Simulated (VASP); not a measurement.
# LaMg (Pm-3m) in VASP: a series of runs

The runs below take LaMg through single point, with PBEsol.

Everything below comes from runs of VASP 6.6.1. Logs are shortened: lines on timing, memory, paths and dates and some standing lists are left out, and cuts for length are marked.

## Step 1: The cell of the first run

Symmetry: Pm-3m, No. 221, cubic system. Conventional cell: a = 3.998 Å, b = 3.998 Å, c = 3.998 Å, α = 90.00°, β = 90.00°, γ = 90.00°. La (site symmetry m-3m) has 8 Mg at 3.46 Å and 6 La at 4.00 Å within 4.6 Å. Mg (site symmetry m-3m) has 8 La at 3.46 Å and 6 Mg at 4.00 Å within 4.6 Å.

## Step 2: Single point, PBEsol

INCAR

```
PREC     = Accurate       # precision mode
ENCUT    = 520            # plane-wave cutoff, eV
EDIFF    = 1E-6           # SCF threshold, eV
ISMEAR   = 1              # smearing method
SIGMA    = 0.15           # smearing width, eV
LREAL    = False          # projectors in reciprocal space
LASPH    = True           # aspherical terms in the spheres
NELM     = 100            # most SCF steps
ALGO     = Normal         # electronic algorithm
ISIF     = 2              # what is computed and relaxed
LWAVE    = False          # write WAVECAR
LCHARG   = True           # write CHGCAR
GGA      = PS             # functional
LELF     = True           # ELF
LVHAR    = True         
NBANDS   = 14             # bands
```

KPOINTS

```
Automatic mesh
0
Gamma
  6 6 6
```

POSCAR

```
LaMg
1.0
    3.9977700811      0.0000000000      0.0000000000
    0.0000000000      3.9977700811      0.0000000000
    0.0000000000      0.0000000000      3.9977700811
La Mg
1 1
Direct
    0.5000000000      0.5000000000      0.5000000000
    0.0000000000      0.0000000000      0.0000000000
```

Potentials or basis: VASP PAW PBE potentials, release 64 (La, Mg).

On the command line:

```
> cat potpaw_PBE.64/La/POTCAR potpaw_PBE.64/Mg/POTCAR > POTCAR
> mpirun -np 1 vasp_std > vasp.out
```

OUTCAR:

```text
PREC = Accurate
   ENCUT = 520
   EDIFF = 1E-6
   ISMEAR = 1
   LREAL = False
   LASPH = True
   NELM = 100
   ISIF = 2
   GGA = PS

 ion  position               nearest neighbor table
   1  0.500  0.500  0.500-   2 3.46   2 3.46   2 3.46   2 3.46   2 3.46   2 3.46   2 3.46   2 3.46

   2  0.000  0.000  0.000-   1 3.46   1 3.46   1 3.46   1 3.46   1 3.46   1 3.46   1 3.46   1 3.46

  LATTYP: Found a simple cubic cell.
 ALAT       =     3.9977700811

  Lattice vectors:

 A1 = (   3.9977700811,   0.0000000000,   0.0000000000)
 A2 = (   0.0000000000,   3.9977700811,   0.0000000000)
 A3 = (   0.0000000000,   0.0000000000,   3.9977700811)

Analysis of symmetry for initial positions (statically):
=====================================================================
 Subroutine PRICEL returns:
 Original cell was already a primitive cell.

 Routine SETGRP: Setting up the symmetry group for a
 simple cubic supercell.

 Subroutine GETGRP returns: Found 48 space group operations
 (whereof 48 operations were pure point group operations)
 out of a pool of 48 trial point group operations.

The static configuration has the point symmetry O_h .

Analysis of symmetry for dynamics (positions and initial velocities):
=====================================================================
 Subroutine PRICEL returns:
 Original cell was already a primitive cell.

 Routine SETGRP: Setting up the symmetry group for a
 simple cubic supercell.

 Subroutine GETGRP returns: Found 48 space group operations
 (whereof 48 operations were pure point group operations)
 out of a pool of 48 trial point group operations.

The dynamic configuration has the point symmetry O_h .

 Subroutine INISYM returns: Found 48 space group operations
 (whereof 48 operations are pure point group operations),
 and found     1 'primitive' translations

----------------------------------------------------------------------------------------

                                     Primitive cell

  volume of cell :      63.8930

  direct lattice vectors                    reciprocal lattice vectors
     3.997770081  0.000000000  0.000000000     0.250139448  0.000000000  0.000000000
     0.000000000  3.997770081  0.000000000     0.000000000  0.250139448  0.000000000
     0.000000000  0.000000000  3.997770081     0.000000000  0.000000000  0.250139448

  length of vectors
     3.997770081  3.997770081  3.997770081     0.250139448  0.250139448  0.250139448

  position of ions in fractional coordinates (direct lattice)
     0.500000000  0.500000000  0.500000000
     0.000000000  0.000000000  0.000000000

  ion indices of the primitive-cell ions
   primitive index   ion index
                 1           1
                 2           2

----------------------------------------------------------------------------------------

 KPOINTS: Automatic mesh

Automatic generation of k-mesh.
 Grid dimensions read from file:
 generate k-points for:    6    6    6

 Generating k-lattice:

  Cartesian coordinates                     Fractional coordinates (reciprocal lattice)
     0.041689908  0.000000000  0.000000000     0.166666667  0.000000000  0.000000000
     0.000000000  0.041689908  0.000000000     0.000000000  0.166666667  0.000000000
     0.000000000  0.000000000  0.041689908     0.000000000  0.000000000  0.166666667

  Length of vectors
     0.041689908  0.041689908  0.041689908

  Shift w.r.t. Gamma in fractional coordinates (k-lattice)
     0.000000000  0.000000000  0.000000000

 Subroutine IBZKPT returns following result:
 ===========================================

 Found     20 irreducible k-points:

 Following reciprocal coordinates:
            Coordinates               Weight
  0.000000  0.000000  0.000000      1.000000
  0.166667  0.000000  0.000000      6.000000
  0.333333  0.000000  0.000000      6.000000
  0.500000  0.000000  0.000000      3.000000
  0.166667  0.166667  0.000000     12.000000
  0.333333  0.166667  0.000000     24.000000
[... 12 lines left out ...]
  0.500000  0.500000  0.333333      6.000000
  0.500000  0.500000  0.500000      1.000000
   k-points           NKPTS =     20   k-points in BZ     NKDIM =     20   number of bands    NBANDS=     14
   number of dos      NEDOS =    301   number of ions     NIONS =      2
   total plane-waves  NPLWV =  27000
   dimension x,y,z NGX =    30 NGY =   30 NGZ =   30
   dimension x,y,z NGXF=    60 NGYF=   60 NGZF=   60
   ions per type =               1   1
   NGX,Y,Z   is equivalent  to a cutoff of  12.48, 12.48, 12.48 a.u.
   NGXF,Y,Z  is equivalent  to a cutoff of  24.95, 24.95, 24.95 a.u.
 SYSTEM =  unknown system
   PREC   = accura    normal or accurate (medium, high low for compatibility)
   ISTART =      0    job   : 0-new  1-cont  2-samecut
   ICHARG =      2    charge: 1-file 2-atom 10-const
   ISPIN  =      1    spin polarized calculation?
   LNONCOLLINEAR =      F non collinear calculations
   LSORBIT =      F    spin-orbit coupling
   LASPH  =      T    aspherical Exc in radial PAW
   ENCUT  =  520.0 eV  38.22 Ry    6.18 a.u.   7.43  7.43  7.43*2*pi/ulx,y,z
   NELM   =    100;   NELMIN=  2; NELMDL= -5     # of ELM steps
   EDIFF  = 0.1E-05   stopping-criterion for ELM
   LREAL  =      F    real-space projection
   EDIFFG = 0.1E-04   stopping-criterion for IOM
   NSW    =      0    number of steps for IOM
   IBRION =     -1    ionic relax: 0-MD 1-quasi-New 2-CG
   NFREE  =      0    steps in history (QN), initial steepest desc. (CG)
   ISIF   =      2    stress and relaxation
   ISYM   =      2    0-nonsym 1-usesym 2-fastsym
   POTIM  = 0.5000    time-step for ionic-motion
   TEBEG  =    0.0;   TEEND  =   0.0 temperature during run
   PSTRESS=    0.0 pullay stress
   NELECT =      13.0000    total number of electrons
   NUPDOWN=      -1.0000    fix difference up-down
   EMIN   =  10.00;   EMAX   =-10.00  energy-range for DOS
   EFERMI =   0.00;   METHOD = LEGACY
   ISMEAR =     1;   SIGMA  =   0.15  broadening in eV -4-tet -1-fermi 0-gaus
   EFERMI_NEDOS =   21; number of points for ismear=-14 and -15
   IALGO  =     38    algorithm
   IMIX   =      4    mixing-type and parameters
     AMIX     =   0.40;   BMIX     =  1.00
     AMIX_MAG =   1.60;   BMIX_MAG =  1.00
  volume/ion in A,a.u.               =      31.95       215.59
  Fermi-wavevector in a.u.,A,eV,Ry     =   0.962878  1.819576 12.614436  0.927135
  Thomas-Fermi vector in A             =   2.092376
   LORBIT       =      0    0 simple, 1 ext, 2 COOP (PROOUT), +10 PAW based schemes
   GGA     = PS    functional components
   LHFCALC =     F    Hartree Fock is set to
   AEXX    =    0.0000 exact exchange contribution
   IVDW    =     0    specifies the selected vdW correction
   LEPSILON=     F    determine dielectric tensor
   LRPA    =     F    only Hartree local field effects (RPA)
 non-spin polarized calculation
 Methfessel and Paxton  Order N= 1 SIGMA  =   0.15
  energy-cutoff  :      520.00
  volume of cell :       63.89
 maximum number of plane-waves:      1750
 NGX is ok and might be reduce to    30
   NGX = 15   NGY = 15   NGZ = 15

 number of electron      12.9999996 magnetization

 Free energy of the ion-electron system (eV)
  ---------------------------------------------------
  ext. energy  EPLUGINS =         0.00000000
  ---------------------------------------------------
  free energy    TOTEN  =        -7.21271957 eV

  energy without entropy =       -7.20899738  energy(sigma->0) =       -7.21147884

 E-fermi :   5.1375     XC(G=0):  -9.0235

 val. band max:        5.1348531582   @ k =   0.3333   0.0000   0.0000
 cond. band min:       5.2008551355   @ k =   0.3333   0.1667   0.1667
 fundamental gap:      0.0660019773
 Fermi energy:         5.1374740608

 k-point     1 :       0.0000    0.0000    0.0000
  band No.  band energies     occupation
      1     -27.7937      2.00000
      2     -11.2548      2.00000
      3     -11.2548      2.00000
      4     -11.2548      2.00000
      5       0.4352      2.00000
      6       4.6373      2.00003
      7       4.6373      2.00003
      8       6.7918     -0.00000
      9       6.7918     -0.00000
     10       6.7918     -0.00000
     11       6.8711     -0.00000
     12       6.8711     -0.00000
     13       6.8711     -0.00000
     14       7.0410     -0.00000

 k-point     2 :       0.1667    0.0000    0.0000
  band No.  band energies     occupation
      1     -27.7860      2.00000
      2     -11.3753      2.00000
      3     -11.2440      2.00000
      4     -11.2440      2.00000
      5       0.7950      2.00000
      6       4.7663      2.00259
      7       4.7807      2.00392
      8       6.6581     -0.00000
      9       6.7657     -0.00000
     10       6.7657     -0.00000
     11       6.8229     -0.00000
     12       6.8729     -0.00000
     13       6.8729     -0.00000
     14       7.0199     -0.00000

 k-point     3 :       0.3333    0.0000    0.0000
  band No.  band energies     occupation
      1     -27.7704      2.00000
      2     -11.6050      2.00000
      3     -11.2224      2.00000
      4     -11.2224      2.00000
      5       1.7336      2.00000
      6       4.3009      2.00000
      7       5.1349      1.02957
      8       6.6003     -0.00000
      9       6.6003     -0.00000
     10       6.6584     -0.00000
     11       6.6742     -0.00000
     12       6.8795     -0.00000
     13       6.8795     -0.00000
     14       6.9816     -0.00000
[... 256 lines left out ...]
 k-point    19 :       0.5000    0.5000    0.3333
  band No.  band energies     occupation
      1     -27.7106      2.00000
      2     -11.5958      2.00000
      3     -11.5958      2.00000
      4     -11.4815      2.00000
      5       3.1982      2.00000
      6       4.0263      2.00000
      7       4.0263      2.00000
      8       6.0623     -0.00000
      9       6.7335     -0.00000
     10       6.8572     -0.00000
     11       6.8572     -0.00000
     12       7.0720     -0.00000
     13       7.0720     -0.00000
     14       7.0846     -0.00000

 k-point    20 :       0.5000    0.5000    0.5000
  band No.  band energies     occupation
      1     -27.7032      2.00000
      2     -11.5802      2.00000
      3     -11.5802      2.00000
      4     -11.5802      2.00000
      5       3.7013      2.00000
      6       3.7013      2.00000
      7       3.7013      2.00000
      8       5.4535     -0.01115
      9       6.8673     -0.00000
     10       6.8673     -0.00000
     11       6.8673     -0.00000
     12       7.0759     -0.00000
     13       7.0759     -0.00000
     14       7.0759     -0.00000

------------------------ aborting loop because EDIFF is reached ----------------------------------------

  FORCE on cell =-STRESS in cart. coord.  units (eV):
  Direction    XX          YY          ZZ          XY          YZ          ZX
  --------------------------------------------------------------------------------------
  -------------------------------------------------------------------------------------
  Total       -0.7721054     -0.7721054     -0.7721054      0.0000000      0.0000000      0.0000000
  in kB      -19.3612639    -19.3612639    -19.3612639      0.0000000      0.0000000      0.0000000
  external PRESSURE =     -19.3612639 kB  Pullay stress =       0.0000000 kB

 VOLUME and BASIS-vectors are now :
 -----------------------------------------------------------------------------
  energy-cutoff  :      520.00
  volume of cell :       63.89
      direct lattice vectors                 reciprocal lattice vectors
     3.997770081  0.000000000  0.000000000     0.250139448  0.000000000  0.000000000
     0.000000000  3.997770081  0.000000000     0.000000000  0.250139448  0.000000000
     0.000000000  0.000000000  3.997770081     0.000000000  0.000000000  0.250139448

 POSITION                                       TOTAL-FORCE (eV/Angst)
 -----------------------------------------------------------------------------------
      1.99889      1.99889      1.99889         0.000000      0.000000      0.000000
      0.00000      0.00000      0.00000         0.000000      0.000000      0.000000
 -----------------------------------------------------------------------------------
    total drift:                                0.000000      0.000000     -0.000000

  FREE ENERGIE OF THE ION-ELECTRON SYSTEM (eV)
  ---------------------------------------------------
  free  energy   TOTEN  =        -7.2127195694 eV

  energy  without entropy=       -7.2089973756  energy(sigma->0) =       -7.21147884
```

Run time: 18 s. Hardware: 1 thread of Intel Xeon Platinum 8488C (Sapphire Rapids), shared host; peak memory 0.19 GiB.

What came out:

```yaml
Free_energy: -7.2127 eV
Pressure: -1.9 GPa
```

Caveat: the PAW data sets were made with another functional, which shifts forces and pressure a little; spin-orbit coupling is left out, which moves the levels of the heavy elements.

## Step 3: Single point, PBEsol

This run uses another cell than the first one, of 32.73 Å³/atom, 1.024 times its volume.

INCAR

```
SYSTEM = LaMg
  ALGO = Normal
  EDIFF = 1E-6
  ENCUT = 520
  GGA = PS
  ISIF = 2
  ISMEAR = 1
  LASPH = .TRUE.
  LCHARG = .FALSE.
  LREAL = .FALSE.
  LWAVE = .FALSE.
  NBANDS = 14
  NELM = 100
  PREC = Accurate
  SIGMA = 0.15
```

KPOINTS

```
k-points
0
G
  6 6 6
  0 0 0
```

POSCAR

```
LaMg
1.0
    4.0300115548      0.0000000000      0.0000000000
    0.0000000000      4.0300115548      0.0000000000
    0.0000000000      0.0000000000      4.0300115548
La Mg
1 1
Direct
    0.5000000000      0.5000000000      0.5000000000
    0.0000000000      0.0000000000      0.0000000000
```

Potentials or basis: VASP PAW PBE potentials, release 64 (La, Mg).

On the command line:

```
> cat potpaw_PBE.64/La/POTCAR potpaw_PBE.64/Mg/POTCAR > POTCAR
> mpirun -np 1 vasp_std > vasp.out
```

Wall time 17 s (1 thread of Intel Xeon Platinum 8488C (Sapphire Rapids), shared host); peak memory 0.19 GiB.

The run converged. Its results:

* Free energy: -7.1905 eV
* Pressure: -2.6 GPa

Levels at points of the mesh, in eV from the Fermi level:
```csv
k point,band 3,band 4,band 5,band 6,band 7,band 8,band 9,band 10,band 11,band 12
"(0.00, 0.00, 0.00)",-16.46,-16.46,-4.67,-0.47,-0.47,1.59,1.59,1.59,1.67,1.67
"(0.50, 0.00, 0.00)",-16.42,-16.42,-2.22,-2.04,0.24,1.26,1.26,1.36,1.58,1.68
"(0.50, 0.50, 0.00)",-16.82,-16.38,-2.70,-0.14,0.51,0.51,1.59,1.62,1.62,1.89
"(0.50, 0.50, 0.50)",-16.76,-16.76,-1.40,-1.40,-1.40,0.28,1.66,1.66,1.66,1.86
```

Caveat: the PAW data sets were made with another functional, which shifts forces and pressure a little; spin-orbit coupling is left out, which moves the levels of the heavy elements.

## Step 4: Single point, PBEsol

This run uses another cell than the first one, of 33.50 Å³/atom, 1.049 times its volume.

INCAR

```
  PREC = Accurate
  ENCUT = 520
  EDIFF = 1E-7
  ISMEAR = 1
  SIGMA = 0.15
  LREAL = False
  LASPH = True
  NELM = 80
  ALGO = Normal
  ISIF = 2
  LWAVE = False
  LCHARG = False
  GGA = PS
  NBANDS = 14
```

KPOINTS

```
Automatic mesh
0
Gamma
  6 6 6
```

POSCAR

```
LaMg
1.0
    4.0617452358      0.0000000000      0.0000000000
    0.0000000000      4.0617452358      0.0000000000
    0.0000000000      0.0000000000      4.0617452358
La Mg
1 1
Direct
    0.5000000000      0.5000000000      0.5000000000
    0.0000000000      0.0000000000      0.0000000000
```

On the command line:

```
> cat potpaw_PBE.64/La/POTCAR potpaw_PBE.64/Mg/POTCAR > POTCAR
> mpirun -np 1 vasp_std > vasp.out
```

Wall time 20 s (1 thread of Intel Xeon Platinum 8488C (Sapphire Rapids), shared host); peak memory 0.19 GiB.

The run converged. Its results:

```
Free energy : -7.1619 eV
Pressure    : -3.2 GPa
```

Levels at points of the mesh, in eV from the Fermi level:
```tsv
k point	band 5	band 6	band 7	band 8	band 9	band 10
(0.00, 0.00, 0.00)	-4.63	-0.45	-0.45	1.53	1.53	1.53
(0.50, 0.00, 0.00)	-2.21	-2.07	0.25	1.24	1.24	1.32
(0.50, 0.50, 0.00)	-2.66	-0.15	0.47	0.47	1.53	1.55
(0.50, 0.50, 0.50)	-1.36	-1.36	-1.36	0.24	1.59	1.59
```

Caveat: the PAW data sets were made with another functional, which shifts forces and pressure a little; spin-orbit coupling is left out, which moves the levels of the heavy elements.

## Step 5: Single point, PBEsol

This run uses another cell than the first one, of 34.28 Å³/atom, 1.073 times its volume.

INCAR

```
PREC = Accurate
ENCUT = 520
EDIFF = 1E-7
ISMEAR = 1
SIGMA = 0.15
LREAL = False
LASPH = True
NELM = 100
ALGO = Normal
ISIF = 2
LWAVE = False
LCHARG = False
GGA = PS
NBANDS = 14
```

KPOINTS

```
regular mesh
0
Gamma
  6 6 6
```

POSCAR

```
LaMg
1.0
    4.0929906578      0.0000000000      0.0000000000
    0.0000000000      4.0929906578      0.0000000000
    0.0000000000      0.0000000000      4.0929906578
La Mg
1 1
Direct
    0.5000000000      0.5000000000      0.5000000000
    0.0000000000      0.0000000000      0.0000000000
```

On the command line:

```
> cat potpaw_PBE.64/La/POTCAR potpaw_PBE.64/Mg/POTCAR > POTCAR
> mpirun -np 1 vasp_std > vasp.out
```

Run time: 19 s. Hardware: 1 thread of Intel Xeon Platinum 8488C (Sapphire Rapids), shared host; peak memory 0.19 GiB.

The run converged. Its results:

```
Free energy : -7.1276 eV
Pressure    : -3.8 GPa
```

Levels at points of the mesh, in eV from the Fermi level:
```
           k point  band 5  band 6  band 7  band 8  band 9  band 10
(0.00, 0.00, 0.00)   -4.59   -0.43   -0.43    1.47    1.47     1.47
(0.50, 0.00, 0.00)   -2.20   -2.10    0.25    1.21    1.21     1.27
(0.50, 0.50, 0.00)   -2.62   -0.16    0.43    0.43    1.47     1.49
(0.50, 0.50, 0.50)   -1.32   -1.32   -1.32    0.21    1.53     1.53
```

Caveat: the PAW data sets were made with another functional, which shifts forces and pressure a little; spin-orbit coupling is left out, which moves the levels of the heavy elements.

## Step 6: Overview

| cell | gap on the mesh (eV) | pressure (GPa) |
| --- | --- | --- |
| a = 3.998 Å, 2 atoms | none | -1.9 |
| a = 4.030 Å, 2 atoms | none | -2.6 |
| a = 4.062 Å, 2 atoms | none | -3.2 |
| a = 4.093 Å, 2 atoms | none | -3.8 |

Alike in all rows: task single point; level PBEsol; potentials or basis VASP PAW PBE potentials, release 64 (La, Mg); no spin polarisation; k mesh 6 × 6 × 6; cutoff (eV) 520; smearing methfessel-paxton 0.15 eV.

Caveats: the PAW data sets were made with another functional, which shifts forces and pressure a little; spin-orbit coupling is left out, which moves the levels of the heavy elements.

Absolute energies hang on the potentials; compare differences alone.
